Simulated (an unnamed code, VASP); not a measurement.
# AlCo in two plane-wave programs, part 2 of 2

Aim: how closely do two programs agree when they are given the same cell, functional and k mesh?  The cell comes out of the VASP series on this material, whose earlier steps may have relaxed, scaled or displaced it; both programs get it as it stands.

VASP 6.6.1 and the unnamed code.

So far. Step 2 (unnamed code: single point, LDA): The run ends at a pressure of -5.39 GPa.

## (5) the unnamed code: band structure, LDA

Level of this step: the unnamed code beside VASP: Kohn-Sham DFT, plane waves, LDA (unnamed code).

Levels along a path test the potential and the projectors away from the mesh points.

The cell comes out of the VASP series on this material, whose earlier steps may have relaxed, scaled or displaced it; both programs get it as it stands.

input.yaml

```yaml
crystal:
  lattice:
    - [2.7936284366, 0.0, 0.0]
    - [0.0, 2.7936284366, 0.0]
    - [0.0, 0.0, 2.7936284366]
  atoms:
    - { symbol: Al, position: [0.0, 0.0, 0.0] }
    - { symbol: Co, position: [0.5, 0.5, 0.5] }
hamiltonian:
  xc: lda
  pseudopotentials: { kind: paw }
magnetization:
  spin_polarized: true
kpoints:
  mp_grid: { grid: [9, 9, 9] }
  band_path:
    path:
      - [0.0, 0.0, 0.0]
      - [0.0, 0.1, 0.0]
      - [0.0, 0.2, 0.0]
      - [0.0, 0.3, 0.0]
      - [0.0, 0.43333, 0.0]
      - [0.0, 0.5, 0.0]
      - [0.1, 0.5, 0.0]
      - [0.2, 0.5, 0.0]
      - [0.33333, 0.5, 0.0]
      - [0.43333, 0.5, 0.0]
      - [0.5, 0.5, 0.0]
      - [0.36667, 0.36667, 0.0]
      - [0.26667, 0.26667, 0.0]
      - [0.16667, 0.16667, 0.0]
      - [0.06667, 0.06667, 0.0]
      - [0.03333, 0.03333, 0.03333]
      - [0.13333, 0.13333, 0.13333]
      - [0.23333, 0.23333, 0.23333]
      - [0.33333, 0.33333, 0.33333]
      - [0.46667, 0.46667, 0.46667]
      - [0.46667, 0.5, 0.46667]
      - [0.36667, 0.5, 0.36667]
      - [0.23333, 0.5, 0.23333]
      - [0.13333, 0.5, 0.13333]
      - [0.03333, 0.5, 0.03333]
      - [0.5, 0.5, 0.03333]
      - [0.5, 0.5, 0.16667]
      - [0.5, 0.5, 0.26667]
      - [0.5, 0.5, 0.36667]
      - [0.5, 0.5, 0.5]
    npoints: 1
scf:
  occupations: { method: methfessel_paxton, width: 0.2 }
  n_extra_bands: 9
output:
  forces: true
  stress: true
  eigenvalues: true
```

The run is started by

```sh
> dft run input.yaml --threads 2 --pin off --max-ram 4608MiB --backend cpu --events-out ev --progress --plain --runs-dir out
```

Numbers of over 12 decimals in the logs are rounded to 6 here.

Log:

```text
[...]
Crystal: 2 atoms, lattice volume = 21.802 Å³
Basis set: ecut = 420 eV, 437 PW (Γ)
Bands: 19, of which v1, the nominal top of the filled ones, is band 10 counted from 1 (9 counted from 0)
Symmetry: 48 space group operations
[...]
k-points: 35 of 729
[...]
k-point 1 ↑: bands = [... 6 lower, 11.9979, 14.1994, 14.1994, 14.3476, 19.6216, 21.7630, 21.7630, 24.1801, ... 5 higher]
  k-point 2 ↑: bands = [... 6 lower, 12.1790, 13.8918, 13.8918, 14.3852, 17.3170, 22.6803, 22.6803, 24.0418, ... 5 higher]
  k-point 34 ↓: bands = [... 6 lower, 11.0851, 14.7500, 14.7500, 16.4655, 17.6908, 17.6908, 19.7894, 21.2790, ... 5 higher]
[key lines of the parts left out:]
SCF converged after 12 iterations
Magnetization: 0.0000 μB (10.0000 up, 10.0000 down)
Free energy (F): -5577.000187 eV
Fermi energy:    15.235889 eV
P = ⅓ Tr σ = -0.0677 GPa (-0.677 kbar)
```

Elapsed: 1.7 s, on 2 threads of AMD EPYC 7R43, shared host; peak memory 0.32 GiB.

## (6) VASP: band structure, LDA

The same cell, functional (in two slightly different forms), mesh and smearing now go to VASP, with its own data sets and cutoff.

INCAR

```
SYSTEM = AlCo
PREC = Accurate
ENCUT = 400
EDIFF = 1E-06
NELM = 100
ISMEAR = 1
SIGMA = 0.2
LREAL = .FALSE.
ALGO = Normal
GGA = CA
NBANDS = 19
ISPIN = 2
MAGMOM = -0 0
LASPH = .TRUE.
LMAXMIX = 4
LORBIT = 11
LWAVE = .FALSE.
LCHARG = .FALSE.
KPAR = 4
```

POSCAR

```
AlCo
1.0
    2.7936284366      0.0000000000      0.0000000000
    0.0000000000      2.7936284366      0.0000000000
    0.0000000000      0.0000000000      2.7936284366
Al Co
1 1
Direct
    0.0000000000      0.0000000000      0.0000000000
    0.5000000000      0.5000000000      0.5000000000
```

KPOINTS

```
Automatic mesh
0
Gamma
9 9 9
0 0 0
```

KPOINTS_OPT

```
Line mode
16
Line-mode
Reciprocal
  0.00000000   0.00000000   0.00000000 GAMMA
  0.00000000   0.50000000   0.00000000 X

  0.00000000   0.50000000   0.00000000 X
  0.50000000   0.50000000   0.00000000 M

  0.50000000   0.50000000   0.00000000 M
  0.00000000   0.00000000   0.00000000 GAMMA

  0.00000000   0.00000000   0.00000000 GAMMA
  0.50000000   0.50000000   0.50000000 R

  0.50000000   0.50000000   0.50000000 R
  0.00000000   0.50000000   0.00000000 X

  0.50000000   0.50000000   0.00000000 M
  0.50000000   0.50000000   0.50000000 R
```

Potentials, in the order of the species: Al and Co (LDA family, release 64).

The run is started by

```sh
> mpirun -np 4 vasp_std
```

Log:

```text
[banner, memory and clock lines left out]
running    4 mpi-ranks, on    1 nodes
[...]
LDA part: xc-table for (Slater(with rela. corr.)+CA(PZ))
 , standard interpolation
 POSCAR, INCAR and KPOINTS ok, starting setup
[...]
entering main loop
       N       E                     dE             d eps       ncg     rms          rms(c)
DAV:   1     0.328814071557E+02    0.32881E+02   -0.40105E+03  2820   0.545E+02
DAV:   2    -0.132715938935E+02   -0.46153E+02   -0.40602E+02  2860   0.127E+02
DAV:   3    -0.153546936349E+02   -0.20831E+01   -0.20573E+01  3128   0.290E+01
DAV:   4    -0.153790917373E+02   -0.24398E-01   -0.24384E-01  3136   0.279E+00
[...]
DAV:  10    -0.137137296079E+02    0.64018E-04   -0.53582E-04  3354   0.202E-01    0.169E-01
DAV:  11    -0.137137136797E+02    0.15928E-04   -0.35662E-05  3617   0.564E-02    0.152E-02
DAV:  12    -0.137137134504E+02    0.22927E-06   -0.15919E-06  2642   0.954E-03
   1 F= -.13713713E+02 E0= -.13715621E+02  d E =0.572396E-02  mag=     0.0000
 Start KPOINTS_OPT (optional k-point list driver)
k-point batch [1-35\96]
       N       E                     dE             ncg
DAV:   1     0.503619353146E+04   -0.62347E+04     2890
DAV:   2     0.336501331062E+04   -0.16712E+04     2799
DAV:   3     0.328757251114E+04   -0.77441E+02     3148
DAV:   4     0.328661444598E+04   -0.95807E+00     3120
DAV:   5     0.328659170716E+04   -0.22739E-01     3192
DAV:   6     0.328659079597E+04   -0.91118E-03     3594
DAV:   7     0.328659077748E+04   -0.18495E-04     3073
DAV:   8     0.328659077688E+04   -0.59608E-06     2381
[...]
k-point batch [71-96\96]
       N       E                     dE             ncg
DAV:   1     0.911432740787E+04   -0.94438E+04     2096
DAV:   2     0.792599288316E+04   -0.11883E+04     2177
DAV:   3     0.787270691309E+04   -0.53286E+02     2428
DAV:   4     0.787206856533E+04   -0.63835E+00     2354
DAV:   5     0.787205352113E+04   -0.15044E-01     2461
DAV:   6     0.787205289246E+04   -0.62867E-03     2762
DAV:   7     0.787205288004E+04   -0.12427E-04     2335
DAV:   8     0.787205287957E+04   -0.46689E-06     1948
```

OUTCAR, selected parts (step 6):

```text
  Total        0.0055521      0.0055521      0.0055521      0.0000000     -0.0000000      0.0000000
  in kB        0.4080034      0.4080034      0.4080034      0.0000000     -0.0000000      0.0000000
  external PRESSURE =       0.4080034 kB  Pullay stress =       0.0000000 kB

 POSITION                                       TOTAL-FORCE (eV/Angst)
 -----------------------------------------------------------------------------------
      0.00000      0.00000      0.00000         0.000000      0.000000      0.000000
      1.39681      1.39681      1.39681         0.000000      0.000000      0.000000
 -----------------------------------------------------------------------------------
    total drift:                                0.000000     -0.000000      0.000000

  FREE ENERGIE OF THE ION-ELECTRON SYSTEM (eV)
  ---------------------------------------------------
  free  energy   TOTEN  =       -13.7137134504 eV

  energy  without entropy=      -13.7194374095  energy(sigma->0) =      -13.71562144

 magnetization (x)
# of ion       s       p       d       tot
------------------------------------------
    1       -0.000  -0.000   0.000  -0.000
    2       -0.000   0.000  -0.000  -0.000
--------------------------------------------------
tot         -0.000   0.000  -0.000  -0.000

[... 3 further parts left out ...]
[key lines of the parts left out:]
E-fermi :  11.1466
```

This run allows spin, but its moments start at zero, where symmetry between the spins tends to hold them, although Co can carry a moment. The k-mesh is coarse for a metal.

## (7) Comparison

What differs besides the data sets and the points named for the pairs above, as far as they apply: the data sets hold 20 valence electrons in the unnamed code (default PAW (the set named soft_2) files) and 12 in VASP. Total energies have different zeros and are not compared.

The two programs side by side:

```
      quantity  unnamed  VASP  difference
pressure (GPa)   -0.07  0.04       -0.11
```

The unnamed code's pressure holds a Pulay correction of 0.17 GPa; VASP's holds none.

## (8) Further runs

An all-electron run, which needs no data sets, serves as referee.

```
                              run  difference in pressure (GPa)
                         as above                         -0.11
The unnamed code's all-electron LAPW method                         -0.27
```

The further unnamed-code run took 14 s on 2 threads of AMD EPYC 7R43 (Zen 3), shared host.

## (9) What came out

* difference in pressure (single point, LDA): -0.069 GPa
* difference in pressure (band structure, LDA): -0.11 GPa

What this shows: The difference in pressure is -0.11 GPa (band structure, LDA), within the 1 GPa picked in this series as the mark of a large difference. For band structure, LDA: no further run halves the difference in pressure (one raises it to -0.27 GPa); only the unnamed code's side was varied. The all-electron run, which needs no data set, lies 0.27 GPa from VASP and 0.16 GPa from the unnamed code's PAW result, so it sides with the unnamed code. How closely two codes agree says nothing of how well the functional describes the real material.

[Lines on the potential files, build, host, timing and source positions are cut from VASP's logs without a mark.]

[Logs are printed without paths, hosts, clocks, repeated set-up lines and the standing remarks that a program may print on its own settings, such as how far it seeks lower states.]

[Hosts, paths, dates, database ids (printed as entryN), source tags and the programs' standing remarks are cut or masked in the printed files.]
